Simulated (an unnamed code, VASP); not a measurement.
# AlCo: VASP beside the unnamed code, part 2 of 2

Aim: how closely do two programs agree when they are given the same cell, functional and k mesh? The cell is taken from a series of runs on this material, whose earlier steps may have relaxed, scaled, displaced or heated it; both programs get it as it stands.

VASP 6.6.1 and the unnamed code.

So far: The starting structure; VASP: zone-centre phonons, LDA.

**3. The unnamed code: zone-centre phonons, LDA**

Level of this step: the unnamed code beside VASP: Kohn-Sham DFT, plane waves, LDA (unnamed code).

The unnamed code runs on its PAW soft_1 files.

The same cell, functional (in two slightly different forms), mesh and smearing now go to the unnamed code, which takes its cutoff from its data sets.

Input file input.yaml:

```yaml
crystal:
  lattice:
    - [2.7516345615, -0.0421003765, 0.0]
    - [-0.0421003765, 2.7516345615, 0.0]
    - [0.0, 0.0, 2.8404546504]
  atoms:
    - { symbol: Al, position: [0.0, 0.0, 0.0] }
    - { symbol: Co, position: [0.5, 0.5, 0.5] }
kpoints:
  mp_grid: { grid: [16, 16, 16] }
hamiltonian:
  xc: lda
  pseudopotentials: { kind: paw, paw: { folder: soft_1 }, xc_functional: pbe }
scf:
  occupations: { method: methfessel_paxton, width: 0.2 }
output:
  eigenvalues: true
phonons:
  method: dfpt
```

Launch:

```console
dft run input.yaml --threads 4 --pin off --max-ram 10240MiB --backend cpu --events-out ev --progress --plain --runs-dir out
```

Numbers of over 12 decimals in the logs are rounded to 6 here.

What it wrote:

```text
zone centre: on kpoints.mp_grid the ground state, and the responses unless they are solved on pairs of k-points, stand on 1170 of the mesh's 4096 k-points, reduced under 4 symmetry operations, with k and −k counted as one. Each operation leaves every solved displacement unchanged or reverses it
Engine: dft, aarch64-unknown-linux-gnu
Pseudopotentials: kind: paw
Pseudopotential: Al, paw, valence charge 3, recommended cutoff 420 eV (normal), soft_1/Al.paw
Pseudopotential: Co, paw, valence charge 17, recommended cutoff 420 eV (normal), soft_1/Co.paw
Functional definition: SPW92
  exchange = slater_x
  correlation = pw_c
Crystal: 2 atoms, lattice volume = 21.501 Å³
Basis set: ecut = 420 eV, 437 PW (Γ), exchange–correlation on 40×40×40 points (8 copies of the dense FFT grid, shifted against one another)
Bands: 14, of which v1, the nominal top of the filled ones, is band 10 counted from 1 (9 counted from 0)
Symmetry: 8 space group operations
k-points: 1170 of 4096 (irreducible under 4 space group operations)
Non-local potential: Al, projectors of the file, l = 0: 2, l = 1: 2, l = 2: 1
Non-local potential: Co, projectors of the file, l = 0: 3, l = 1: 2, l = 2: 3, l = 3: 1
PAW form: soft (Blöchl's): semilocal exchange-correlation on the pseudo side does not see the compensation charge
PAW frozen core: Al, regenerated for the run's functional, and the local potential with it (the file was generated under x = pbe(κ = 0.804, μ = 0.219515), c = pbe(β = 0.066725))
PAW frozen core: Co, regenerated for the run's functional, and the local potential with it (the file was generated under x = pbe(κ = 0.804, μ = 0.219515), c = pbe(β = 0.066725))
PAW one-centre angular grid: Al, 110 points (default); XC on 64 Gauss nodes
PAW one-centre angular grid: Co, 590 points (default); XC on 64 Gauss nodes
Initial density: superposition of atomic densities (chi_scale 0.1, normalization cell, long waves kept (reshape's long-wave potential 0.00 eV rms))
Initial wavefunctions: pseudopotential atomic-orbital guess
Functional: x = slater, c = lda
SCF iter   1: F=—  HF=-5577.225759 eV  |F-HF|=—  |Δ(HF+E_count)|=         —  Δρ=6.83e-2  dr2=8.85e-1  ethr=3.10e-3  ⟨swp⟩=4.1  Hψ=74676  notcnv=0
preconditioner: auto → none  [metal: Δε(μ)=0.007 eV  Ē_g=9.021 eV  σ=0.200 eV  W_gap=0.03  n_scr=6 (ndim 8)  ℏωp=27.7 eV  f_vac=0.000  D(μ)=0.82/eV (n_scr^D=6)  sad-step TF]
SCF iter   2: F=—  HF=-5577.186470 eV  |F-HF|=—  |Δ(HF+E_count)|=   3.93e-2  S|Δr|=    0.00e0  Δρ=7.71e-2  dr2=1.13e0  ethr=3.10e-3  ⟨swp⟩=1.0  Hψ=25748  notcnv=0
SCF iter   3: F=—  HF=-5576.989140 eV  |F-HF|=—  |Δ(HF+E_count)|=   1.97e-1  S|Δr|=    0.00e0  Δρ=1.49e-2  dr2=3.92e-2  ethr=3.10e-3  ⟨swp⟩=2.2  Hψ=22707  notcnv=0
SCF iter   4: F=—  HF=-5576.980998 eV  |F-HF|=—  |Δ(HF+E_count)|=   8.14e-3  S|Δr|=    0.00e0  Δρ=7.26e-4  dr2=3.49e-5  ethr=1.96e-4  ⟨swp⟩=1.1  Hψ=25140  notcnv=0  defer=18
SCF iter   5: F=—  HF=-5576.981021 eV  |F-HF|=—  |Δ(HF+E_count)|=   2.27e-5  S|Δr|=    0.00e0  Δρ=2.87e-4  dr2=8.90e-6  ethr=1.74e-7  ⟨swp⟩=2.1  Hψ=24344  notcnv=0  defer=18
SCF iter   6: F=—  HF=-5576.981015 eV  |F-HF|=—  |Δ(HF+E_count)|=   6.18e-6  S|Δr|=    0.00e0  Δρ=3.73e-5  dr2=1.81e-7  ethr=4.45e-8  ⟨swp⟩=2.3  Hψ=23730  notcnv=0  defer=18
SCF iter   7: F=—  HF=-5576.981013 eV  |F-HF|=—  |Δ(HF+E_count)|=   1.47e-6  S|Δr|=    0.00e0  Δρ=3.93e-6  dr2=1.29e-9  ethr=9.06e-10  ⟨swp⟩=2.4  Hψ=24095  notcnv=0  defer=18
SCF iter   8: F=—  HF=-5576.981013 eV  |F-HF|=—  |Δ(HF+E_count)|=  5.69e-10  S|Δr|=    0.00e0  Δρ=6.14e-7  dr2=3.96e-11  ethr=6.44e-12  ⟨swp⟩=2.5  Hψ=26186  notcnv=0  defer=18
SCF iter   9: F=-5576.981013 eV  HF=-5576.981013 eV  |F-HF|=1.82e-12  |Δ(HF+E_count)|=  1.27e-11  S|Δr|=    0.00e0  Δρ=7.59e-8  dr2=7.34e-13  ethr=1.00e-12  ⟨swp⟩=5.2  Hψ=69369  notcnv=0
SCF 1 converged in 9 iterations: F = -5576.981013 eV  dr2 = 7.34e-13
  greatest PAW one-centre occupation: 1.002 electrons in one spin orbital (limit 2), on the Co atom at site 1 (counted from 0), in its partial waves of l = 1
DFPT response loops at Γ: preconditioner auto → Kerker (q_TF=auto, 2.696 Å⁻¹) (partly filled bands, converged f_vac=0.000); β = 1.00, the filter's whole step (`scf.mixing.beta` (0.50) is not read by the response loops under this deck's `scf.mixing.preconditioner`; to damp them name `kerker` or `kerker_dos`, under which they read `scf.mixing.beta`, and type it under 1.00, their step now; both keys bind the ground state too); Broyden in place of MSR1
SCF converged after 9 iterations
Stability not checked: this state was not tested for a lower state beside it, because cold or Methfessel-Paxton smearing, or corrected tetrahedra, fill the levels in a way that the test cannot read (fill_not_monotonic; see scf.lower_state_search)
Free energy (F): -5576.981013 eV
Harris-Foulkes:  -5576.981013 eV  (|F-HF|=1.82e-12)
Internal energy: -5576.980751 eV  (E = F + TS)
E sigma→0 (E₀):  -5576.980948 eV
Entropy (-TS):   -0.000262 eV (-0.131 meV/atom)
Fermi energy:    15.413436 eV
Step filling:    the computed levels leave a gap of 0.0000 eV = 0.0 smearing widths at the electron count; against every level under it full and every level over it empty, smearing changes F+E_penalty+E_count by -0.549 meV and its σ→0 estimate by -0.484 meV
--- Per-component energies (eV) ---
  E_band       = -264.143239
  E_kinetic    = 325.415235
  E_local      = -3407.604805  (includes V_loc(G=0)·N_el)
  E_nonlocal   = 454.020677
  E_hartree    = 1543.059039
  E_xc         = -132.741916
  E_vxc        = -152.643810  (∫ρ·V_xc dr)
  E_paw        = -1959.122005  (= ΣΔE_a)
  E_vpaw       = -569.448633  (= ΣTr[D̂ρ^β])
  E_aug_tail   = -0.000026  (compensation charges beyond the density's cutoff)
  E_ewald      = -2400.480917
  E_core_change = 0.473968  (= ΣΔE_core)
  E_smearing   = -0.000262  (= −TS)
  E_closure    = -0.000000  (closes the sum)
  Σ components = -5576.981013   (vs F -5576.981013, Δ=0.00e0)
--- Band table (eV; the first three rows and the last of 1170) ---
  k-point 0: bands = [... 6 lower, 12.1280, 14.4610, 14.5615, 14.6349, 20.9535, 22.0862, 22.2482, 24.3903]
  k-point 1: bands = [... 6 lower, 12.1485, 14.4212, 14.5238, 14.6390, 20.3014, 22.1912, 22.3494, 24.6125]
  k-point 2: bands = [... 6 lower, 12.2075, 14.3115, 14.4196, 14.6506, 19.0588, 22.4959, 22.6439, 24.5521]
  k-point 1169: bands = [... 6 lower, 11.2344, 15.1385, 15.2602, 17.6395, 17.7141, 18.1365, 20.2052, 20.9581]
--- Phonons (Γ-DFPT): 4 representative perturbations + reference, on 1170 of 4096 k-points (Σ response iterations 12) ---
  k mesh reduced under 4 symmetry operations, with k and −k counted as one. Each operation leaves every solved displacement unchanged or reverses it
  ASR residual: 2.690e-5 → 0.000e0 eV/Å²; symmetrization residual: 1.448e-6 eV/Å²
  ASR residual per site (eV/Å²): 6.99e-6 2.69e-5
  Γ frequencies (cm⁻¹): 0.00 0.00 0.00 329.86 356.81 374.71
  non-analytic LO–TO correction: not included (Born effective charges unavailable; polar crystals: no LO–TO splitting at Γ)
```

Elapsed: 28 s, on 4 threads of Arm Neoverse V2, shared host; peak memory 1.3 GiB.

**4. Comparison**

Known differences besides the potentials themselves: the two LDA forms differ slightly; the data sets hold 20 valence electrons in the unnamed code (on its PAW soft_1 files) and 12 in VASP; the cutoff is 420 eV in the unnamed code and 600 eV in VASP; VASP's log shows a relativistic correction to its local exchange, the unnamed code's none. Total energies have different zeros and are not compared.

The two programs side by side:

```
             quantity  unnamed  VASP  difference
optical mode 1 (cm⁻¹)   329.9  332.0     -0.63 %
optical mode 2 (cm⁻¹)   356.8  359.3     -0.69 %
optical mode 3 (cm⁻¹)   374.7  377.0     -0.60 %
```

Modes are paired by rising frequency, not by their patterns, so a pair may set unlike modes beside each other; they are those without the splitting of longitudinal modes.

**5. Outcome**

```json
{
 "r.m.s. difference of the optical zone-centre modes, each program's sorted by frequency (zone-centre phonons, LDA)": "2.3 cm⁻¹",
 "difference in optical mode 2 (zone-centre phonons, LDA)": "-0.7 %"
}
```

**Reading.** The r.m.s. difference of the optical zone-centre modes, each program's sorted by frequency is 2.3 cm⁻¹ (zone-centre phonons, LDA). The data sets hold unlike numbers of valence electrons (20 in the unnamed code and 12 in VASP), so part of the differences may come from the potentials. Among the rows given in per cent, the largest difference of the zone-centre phonons, LDA pair is in optical mode 2, -0.7 %. Such differences can come from data sets, numerical settings and the points named under the comparisons, not from the functional's error against experiment.

[Lines on the potential files, build, host, timing and source positions are cut from VASP's logs without a mark.]

[Logs are printed without paths, hosts, clocks, repeated set-up lines and the standing remarks that a program may print on its own settings, such as how far it seeks lower states.]

[Hosts, paths, dates, database ids (printed as entryN), source tags and the programs' standing remarks are cut or masked in the printed files.]

[VASP runs that did not converge can be left out without a line of their own.]
